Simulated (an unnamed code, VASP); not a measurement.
# AlAs in two plane-wave programs, part 3 of 3

One calculation is typed for both programs; each brings its own data sets and cutoff. How far apart do they land? The cell is taken from a series of VASP runs on this material, whose earlier steps may have relaxed, scaled or displaced it; both programs get it as it stands.

VASP 6.6.1 and the unnamed code.

So far: The starting structure; the unnamed code: elastic constants, LDA; VASP: elastic constants, LDA; Differences; the unnamed code: zone-centre phonons, LDA.

### Step 6. VASP: zone-centre phonons, LDA

Level of this step: LDA; plane waves and PAW (As, Al) (VASP).

The same cell, functional (in two slightly different forms) and mesh now go to VASP, with its own data sets and cutoff.

File INCAR:

```
SYSTEM = AlAs
PREC = Accurate
ENCUT = 500
EDIFF = 1E-08
NELM = 100
ISMEAR = 0
SIGMA = 0.03
LREAL = .FALSE.
ALGO = Normal
GGA = CA
NBANDS = 10
LORBIT = 11
LWAVE = .FALSE.
LCHARG = .FALSE.
KPAR = 4
IBRION = 8
LEPSILON = .TRUE.
LPEAD = .TRUE.
ISIF = 2
```

File POSCAR:

```
AlAs
1.0
    0.0000000000      2.7906090637      2.7906090637
    2.7906090637      0.0000000000      2.7906090637
    2.7906090637      2.7906090637      0.0000000000
As Al
1 1
Direct
    0.7500000000      0.7500000000      0.7500000000
    0.0000000000      0.0000000000      0.0000000000
```

File KPOINTS:

```
Automatic mesh
0
Gamma
14 14 14
0 0 0
```

PAW data sets: As and Al (LDA family, release 64).

On the command line:

```sh
> mpirun -np 4 vasp_std
```

Numbers of over 12 decimals in the logs are rounded to 6 here.

What it wrote:

```text
[... set-up lines as in an earlier step ...]
 entering main loop
       N       E                     dE             d eps       ncg     rms          rms(c)
DAV:   1     0.126049603089E+02    0.12605E+02   -0.30041E+03  2104   0.580E+02
DAV:   2    -0.996534243781E+01   -0.22570E+02   -0.21412E+02  2684   0.907E+01
DAV:   3    -0.108317799274E+02   -0.86644E+00   -0.86536E+00  2636   0.185E+01
DAV:   4    -0.108370134619E+02   -0.52335E-02   -0.52332E-02  2458   0.169E+00
[...]
DAV:  11    -0.105060706997E+02   -0.13011E-05   -0.25091E-06  2482   0.958E-03    0.688E-03
DAV:  12    -0.105060703333E+02    0.36636E-06   -0.15685E-06  2258   0.512E-03    0.125E-03
DAV:  13    -0.105060703370E+02   -0.36086E-08   -0.42278E-08  2426   0.139E-03
   1 F= -.10506070E+02 E0= -.10506070E+02  d E =-.180582E-15
 Linear response reoptimize wavefunctions to high precision
DAV:   1    -0.105060703357E+02    0.12299E-08   -0.39440E-09  2266   0.301E-04
DAV:   2    -0.105060703357E+02    0.75602E-11   -0.66140E-11  1168   0.603E-05
 Linear response to external field (no local field effect), progress :
[...]
force on displaced ion       1 direction 1 : -10.085  -0.000  -0.000
 Born effective charge ion    1 direction 1 :  -2.105   0.000   0.000
 Linear response progress:
  Degree of freedom:   2/  2
       N       E                     dE             d eps       ncg     rms          rms(c)
RMM:   1    -0.709223714015E-02   -0.70922E-02    0.51397E-04 20024   0.544E-01
RMM:   2    -0.597790318983E-02    0.11143E-02   -0.53512E-04 13256   0.133E-01    0.508E-02
RMM:   3    -0.591640070118E-02    0.61502E-04   -0.93458E-06 14179   0.249E-02    0.307E-02
RMM:   4    -0.589523823988E-02    0.21162E-04   -0.15841E-05 13830   0.211E-02    0.243E-03
RMM:   5    -0.588693074722E-02    0.83075E-05   -0.12835E-07 14610   0.311E-03    0.651E-04
RMM:   6    -0.588430456716E-02    0.26262E-05   -0.30763E-08 14596   0.836E-04    0.227E-04
RMM:   7    -0.588388385354E-02    0.42071E-06   -0.22439E-07 14663   0.227E-04    0.444E-05
RMM:   8    -0.588382091232E-02    0.62941E-07    0.61712E-09 14921   0.428E-05    0.173E-05
RMM:   9    -0.588381475966E-02    0.61527E-08    0.19646E-09 14959   0.173E-05    0.237E-06
 first order change of Fermi-energy  -0.23883E-01
 force on displaced ion       2 direction 1 : -10.083   0.000   0.000
 Born effective charge ion    2 direction 1 :   2.104   0.000   0.000
 Born effective charges drift removed
 Linear response finished
```

Hardware: 4 MPI ranks of AMD EPYC 7R43 (Zen 3), shared host.

OUTCAR, selected parts (step 6):

```text
  Total        0.6616751      0.6616751      0.6616751     -0.0000000      0.0000000     -0.0000000
  in kB       24.3909321     24.3909321     24.3909321     -0.0000000      0.0000000     -0.0000000
  external PRESSURE =      24.3909321 kB  Pullay stress =       0.0000000 kB

 POSITION                                       TOTAL-FORCE (eV/Angst)
 -----------------------------------------------------------------------------------
      4.18591      4.18591      4.18591        -0.000000     -0.000000     -0.000000
      0.00000      0.00000      0.00000         0.000000      0.000000      0.000000
 -----------------------------------------------------------------------------------
    total drift:                               -0.000000     -0.000000     -0.000000

 MACROSCOPIC STATIC DIELECTRIC TENSOR (including local field effects in DFT)
 ------------------------------------------------------
           9.296128     0.000000    -0.000000
           0.000000     9.296128     0.000000
          -0.000000     0.000000     9.296128
 ------------------------------------------------------

 MACROSCOPIC STATIC DIELECTRIC TENSOR IONIC CONTRIBUTION
 ------------------------------------------------------
           1.830953     0.000000    -0.000000
           0.000000     1.830953     0.000000
          -0.000000     0.000000     1.830953
 ------------------------------------------------------

[... 2 further parts left out ...]
```

### Step 7. Differences

What differs besides the data sets and the points named for the pairs above, as far as they apply: the cutoff is 420 eV in the unnamed code and 500 eV in VASP. Total energies have different zeros and are not compared.

Compared:

```csv
quantity,unnamed code,VASP,difference
ε∞ xx,9.31,9.30,+0.11 %
ε∞ yy,9.31,9.30,+0.11 %
ε∞ zz,9.31,9.30,+0.11 %
Born charge of As1 (mean of the diagonal) (e),-2.13,-2.11,-0.02
Born charge of Al2 (mean of the diagonal) (e),2.13,2.11,+0.02
optical mode 1 to 3 (cm⁻¹),369.2,371.8,-0.69 %
```

Modes are paired by rising frequency and degeneracy, not by their patterns, so a pair may still set unlike modes beside each other.

### Step 8. Other set-ups

Further runs change the set-up of one program: the unnamed code's method, potentials or start, or VASP's data sets, cutoff or form of LDA. The table gives the unnamed code less VASP for each quantity, since a change that brings one quantity closer may part another.

```csv
run,optical mode 1 to 3 (%)
as above,-0.69
The unnamed code's all-electron LAPW method,-0.67
```

The further unnamed-code run took 84 s on 4 threads of Arm Neoverse V1, shared host.

### Step 9. What came out

| Quantity | Value |
| --- | --- |
| difference in C12 (elastic constants, LDA) | -3.1 % |
| r.m.s. difference of the optical zone-centre modes, each program's sorted by frequency (zone-centre phonons, LDA) | 2.6 cm⁻¹ |
| difference in optical mode 1 to 3 (zone-centre phonons, LDA) | -0.7 % |

In words: The difference in C12 is -3.1 % (elastic constants, LDA), within the 5 % picked in this series as the mark of a large difference. Among the rows given in per cent, the largest difference of the zone-centre phonons, LDA pair is in optical mode 1 to 3, -0.7 %. For zone-centre phonons, LDA, no further run moves any of the tabulated differences by more than a quarter of its size. Such differences can come from data sets, numerical settings and the points named under the comparisons, not from the functional's error against experiment.

[Lines on the potential files, build, host, timing and source positions are cut from VASP's logs without a mark.]

[Logs are printed without paths, hosts, clocks, repeated set-up lines and the standing remarks that a program may print on its own settings, such as how far it seeks lower states.]

[Hosts, paths, dates, database ids (printed as entryN), source tags and the programs' standing remarks are cut or masked in the printed files.]
